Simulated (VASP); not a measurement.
# SrMg (R-3m) in VASP: single point with PBEsol

Aim: the single point of SrMg with PBEsol.

All numbers are computed with VASP 6.6.1; they aren't measurements. Logs are shortened: lines on timing, memory, paths and dates and some standing lists are left out, and cuts for length are marked.

## 1. The cell of the first run

It takes space group R-3m (No. 166, trigonal). Conventional cell: a = 5.376 Å, b = 5.376 Å, c = 7.111 Å, α = 90.00°, β = 90.00°, γ = 120.00°. Sr (site symmetry -3m) has 8 Mg at 3.32 to 3.56 Å and 6 Sr at 3.91 Å within 4.4 Å. Mg (site symmetry -3m) has 8 Sr at 3.32 to 3.56 Å and 6 Mg at 3.91 Å within 4.4 Å.

## 2. Single point, PBEsol

The input, INCAR:

```
ALGO = Fast
EDIFF = 1E-6
ENCUT = 520
GGA = PS
ISIF = 2
ISMEAR = 0
LASPH = True
LCHARG = False
LREAL = False
LWAVE = False
NBANDS = 13
NELM = 100
PREC = Accurate
SIGMA = 0.15
```

The input, KPOINTS:

```
k-points
0
Gamma
  14 14 14
```

The input, POSCAR:

```
SrMg
1.0
    3.9025890079      0.1013659483      0.1013659483
    0.1013659483      3.9025890079      0.1013659483
    0.1013659483      0.1013659483      3.9025890079
Sr Mg
1 1
Direct
    0.5000000000      0.5000000000      0.5000000000
    0.0000000000      0.0000000000      0.0000000000
```

Potentials or basis: VASP PAW PBE potentials, release 64 (Sr_sv, Mg).

On the command line:

```bash
$ cat potpaw_PBE.64/Sr_sv/POTCAR potpaw_PBE.64/Mg/POTCAR > POTCAR
$ mpirun -np 1 vasp_std > vasp.out
```

OUTCAR:

```text
EDIFF = 1E-6
   ENCUT = 520
   GGA = PS
   ISIF = 2
   ISMEAR = 0
   LASPH = True
   LREAL = False
   NELM = 100
   PREC = Accurate

 ion  position               nearest neighbor table
   1  0.500  0.500  0.500-   2 3.32   2 3.32   2 3.32   2 3.32   2 3.32   2 3.32   2 3.56   2 3.56

   2  0.000  0.000  0.000-   1 3.32   1 3.32   1 3.32   1 3.32   1 3.32   1 3.32   1 3.56   1 3.56

  LATTYP: Found a trigonal (rhomboedric) cell.
 ALAT       =     3.9052210021
 COS(alpha) =     0.0525517939

  Lattice vectors:

 A1 = (   3.9025890079,   0.1013659483,   0.1013659483)
 A2 = (   0.1013659483,   3.9025890079,   0.1013659483)
 A3 = (   0.1013659483,   0.1013659483,   3.9025890079)

Analysis of symmetry for initial positions (statically):
=====================================================================
 Subroutine PRICEL returns:
 Original cell was already a primitive cell.

 Routine SETGRP: Setting up the symmetry group for a
 trigonal (rhombohedral) supercell.

 Subroutine GETGRP returns: Found 12 space group operations
 (whereof 12 operations were pure point group operations)
 out of a pool of 12 trial point group operations.

The static configuration has the point symmetry D_3d.

Analysis of symmetry for dynamics (positions and initial velocities):
=====================================================================
 Subroutine PRICEL returns:
 Original cell was already a primitive cell.

 Routine SETGRP: Setting up the symmetry group for a
 trigonal (rhombohedral) supercell.

 Subroutine GETGRP returns: Found 12 space group operations
 (whereof 12 operations were pure point group operations)
 out of a pool of 12 trial point group operations.

The dynamic configuration has the point symmetry D_3d.

 Subroutine INISYM returns: Found 12 space group operations
 (whereof 12 operations are pure point group operations),
 and found     1 'primitive' translations

----------------------------------------------------------------------------------------

                                     Primitive cell

  volume of cell :      59.3190

  direct lattice vectors                    reciprocal lattice vectors
     3.902589008  0.101365948  0.101365948     0.256577587 -0.006495635 -0.006495635
     0.101365948  3.902589008  0.101365948    -0.006495635  0.256577587 -0.006495635
     0.101365948  0.101365948  3.902589008    -0.006495635 -0.006495635  0.256577587

  length of vectors
     3.905221002  3.905221002  3.905221002     0.256741981  0.256741981  0.256741981

[... 86 lines left out ...]
   ISIF   =      2    stress and relaxation
   ISYM   =      2    0-nonsym 1-usesym 2-fastsym
   POTIM  = 0.5000    time-step for ionic-motion
   TEBEG  =    0.0;   TEEND  =   0.0 temperature during run
   PSTRESS=    0.0 pullay stress
   NELECT =      12.0000    total number of electrons
   NUPDOWN=      -1.0000    fix difference up-down
   EMIN   =  10.00;   EMAX   =-10.00  energy-range for DOS
   EFERMI =   0.00;   METHOD = LEGACY
   ISMEAR =     0;   SIGMA  =   0.15  broadening in eV -4-tet -1-fermi 0-gaus
   EFERMI_NEDOS =   21; number of points for ismear=-14 and -15
   IALGO  =     68    algorithm
   IMIX   =      4    mixing-type and parameters
     AMIX     =   0.40;   BMIX     =  1.00
     AMIX_MAG =   1.60;   BMIX_MAG =  1.00
  volume/ion in A,a.u.               =      29.66       200.15
  Fermi-wavevector in a.u.,A,eV,Ry     =   0.961031  1.816085 12.566071  0.923580
  Thomas-Fermi vector in A             =   2.090367
   LORBIT       =      0    0 simple, 1 ext, 2 COOP (PROOUT), +10 PAW based schemes
   GGA     = PS    functional components
   LHFCALC =     F    Hartree Fock is set to
   AEXX    =    0.0000 exact exchange contribution
   IVDW    =     0    specifies the selected vdW correction
   LEPSILON=     F    determine dielectric tensor
   LRPA    =     F    only Hartree local field effects (RPA)
 non-spin polarized calculation
 RMM-DIIS sequential band-by-band and
 Gauss-broadening in eV      SIGMA  =   0.15
  energy-cutoff  :      520.00
  volume of cell :       59.32
 maximum number of plane-waves:      1623
 NGX is ok and might be reduce to    30
   NGX = 15   NGY = 15   NGZ = 15

 number of electron      12.0000000 magnetization

 Free energy of the ion-electron system (eV)
  ---------------------------------------------------
  ext. energy  EPLUGINS =         0.00000000
  ---------------------------------------------------
  free energy    TOTEN  =        -3.49966907 eV

  energy without entropy =       -3.48443981  energy(sigma->0) =       -3.49205444

 E-fermi :   2.6747     XC(G=0):  -8.7196

 val. band max:        2.6736554276   @ k =  -0.4286   0.3571   0.2143
 cond. band min:       2.6946100380   @ k =   0.5000   0.5000   0.0000
 fundamental gap:      0.0209546104
 Fermi energy:         2.6747367417

 k-point     1 :       0.0000    0.0000    0.0000
  band No.  band energies     occupation
      1     -32.7743      2.00000
      2     -14.7623      2.00000
      3     -14.7623      2.00000
      4     -14.7198      2.00000
      5      -2.5664      2.00000
      6       3.3347      0.00000
      7       3.3347      0.00000
      8       7.1757      0.00000
      9       7.1757      0.00000
     10       7.1944      0.00000
     11       7.6335      0.00000
     12       7.6335      0.00000
     13       8.0063      0.00000
[... 354 lines left out ...]
  band No.  band energies     occupation
      1     -32.7605      2.00000
      2     -14.9279      2.00000
      3     -14.7890      2.00000
      4     -14.7234      2.00000
      5      -1.4122      2.00000
      6       2.4034      1.98949
      7       3.7549      0.00000
      8       4.8703      0.00000
      9       5.8343      0.00000
     10       7.2500      0.00000
     11       7.6983      0.00000
     12       8.8706      0.00000
     13      10.2386      0.00000

 [... further k-points ...]
[... 5 lines left out ...]
  --------------------------------------------------------------------------------------
  -------------------------------------------------------------------------------------
  Total        1.9113903      1.9113903      1.9113903     -0.5480998     -0.5480998     -0.5480998
  in kB       51.6257211     51.6257211     51.6257211    -14.8039091    -14.8039091    -14.8039091
  external PRESSURE =      51.6257211 kB  Pullay stress =       0.0000000 kB

 VOLUME and BASIS-vectors are now :
 -----------------------------------------------------------------------------
  energy-cutoff  :      520.00
  volume of cell :       59.32
      direct lattice vectors                 reciprocal lattice vectors
     3.902589008  0.101365948  0.101365948     0.256577587 -0.006495635 -0.006495635
     0.101365948  3.902589008  0.101365948    -0.006495635  0.256577587 -0.006495635
     0.101365948  0.101365948  3.902589008    -0.006495635 -0.006495635  0.256577587

 POSITION                                       TOTAL-FORCE (eV/Angst)
 -----------------------------------------------------------------------------------
      2.05266      2.05266      2.05266        -0.000000     -0.000000      0.000000
      0.00000      0.00000      0.00000         0.000000      0.000000      0.000000
 -----------------------------------------------------------------------------------
    total drift:                                0.000000      0.000000      0.000000

  FREE ENERGIE OF THE ION-ELECTRON SYSTEM (eV)
  ---------------------------------------------------
  free  energy   TOTEN  =        -3.4996690688 eV

  energy  without entropy=       -3.4844398099  energy(sigma->0) =       -3.49205444
```

OSZICAR:

```text
N       E                     dE             d eps       ncg     rms          rms(c)
DAV:   1     0.459516939059E+02    0.45952E+02   -0.56110E+03  7592   0.772E+02
DAV:   2    -0.704838014228E+00   -0.46657E+02   -0.45349E+02  9625   0.163E+02
DAV:   3    -0.342413461158E+01   -0.27193E+01   -0.27006E+01 12228   0.306E+01
DAV:   4    -0.353348289167E+01   -0.10935E+00   -0.10929E+00  9651   0.425E+00
DAV:   5    -0.353529066925E+01   -0.18078E-02   -0.18077E-02 10793   0.511E-01    0.189E+01
RMM:   6    -0.351198041731E+01    0.23310E-01   -0.13067E-02  7601   0.977E-01    0.108E+01
RMM:   7    -0.349956417750E+01    0.12416E-01   -0.27630E-02  9012   0.143E+00    0.312E-01
RMM:   8    -0.349953312067E+01    0.31057E-04   -0.43392E-03 10822   0.355E-01    0.114E-01
RMM:   9    -0.349963732724E+01   -0.10421E-03   -0.81896E-04 11915   0.122E-01    0.584E-02
RMM:  10    -0.349966397494E+01   -0.26648E-04   -0.16041E-04 11675   0.627E-02    0.419E-02
RMM:  11    -0.349966694298E+01   -0.29680E-05   -0.61767E-05 11747   0.333E-02    0.156E-02
RMM:  12    -0.349966836822E+01   -0.14252E-05   -0.14764E-05 10690   0.149E-02    0.743E-03
RMM:  13    -0.349966906882E+01   -0.70060E-06   -0.56228E-06  8636   0.797E-03
   1 F= -.34996691E+01 E0= -.34920544E+01  d E =-.152293E-01
```

stdout:

```text
POSCAR found type information on POSCAR SrMg
 POSCAR found :  2 types and       2 ions
 scaLAPACK will be used
 -----------------------------------------------------------------------------
|                                                                             |
|                                                                             |
|     You enforced a specific xc type in the INCAR file but a different       |
|     I HOPE YOU KNOW WHAT YOU ARE DOING!                                     |
|                                                                             |
 -----------------------------------------------------------------------------

 LDA part: xc-table for (Slater+PW92), standard interpolation
 POSCAR, INCAR and KPOINTS ok, starting setup
 FFT: planning ... GRIDC
 FFT: planning ... GRID_SOFT
 FFT: planning ... GRID
 WAVECAR not read
 entering main loop
WARNING in EDDRMM: call to ZHEGV failed, returncode =   8  4      5
WARNING in EDDRMM: call to ZHEGV failed, returncode =   8  4      5
WARNING in EDDRMM: call to ZHEGV failed, returncode =   8  4      6
WARNING in EDDRMM: call to ZHEGV failed, returncode =   8  4     13
WARNING in EDDRMM: call to ZHEGV failed, returncode =   8  4     11
WARNING in EDDRMM: call to ZHEGV failed, returncode =   8  4      5
WARNING in EDDRMM: call to ZHEGV failed, returncode =   6  3      6
WARNING in EDDRMM: call to ZHEGV failed, returncode =   6  3      6
WARNING in EDDRMM: call to ZHEGV failed, returncode =   6  3      8
WARNING in EDDRMM: call to ZHEGV failed, returncode =   6  3      6
```

Run time: 4.6 min. Hardware: 1 thread of Intel Xeon 8259CL, shared host; peak memory 0.37 GiB.

What came out:

| Quantity | Value |
| --- | --- |
| Free energy | -3.4997 eV |
| Pressure | 5.2 GPa |
| Band gap on the k mesh | zero (bands 6 and 7 overlap by 1.45 eV) |

Levels at points of the mesh, in eV from the Fermi level:
```csv
k point,band 3,band 4,band 5,band 6,band 7,band 8,band 9,band 10
"(0.00, 0.00, 0.00)",-17.44,-17.39,-5.24,0.66,0.66,4.50,4.50,4.52
"(0.50, 0.00, 0.00)",-17.41,-17.38,-2.59,-2.45,1.56,2.38,2.60,5.33
"(0.50, 0.50, 0.00)",-17.67,-17.37,-2.39,0.02,0.39,0.44,3.26,3.35
"(0.50, 0.50, 0.50)",-17.63,-17.63,-1.00,-0.71,-0.71,1.19,3.45,4.17
```

Caveat: the cell stands under pressure; the PAW data sets were made with another functional, which shifts forces and pressure a little.
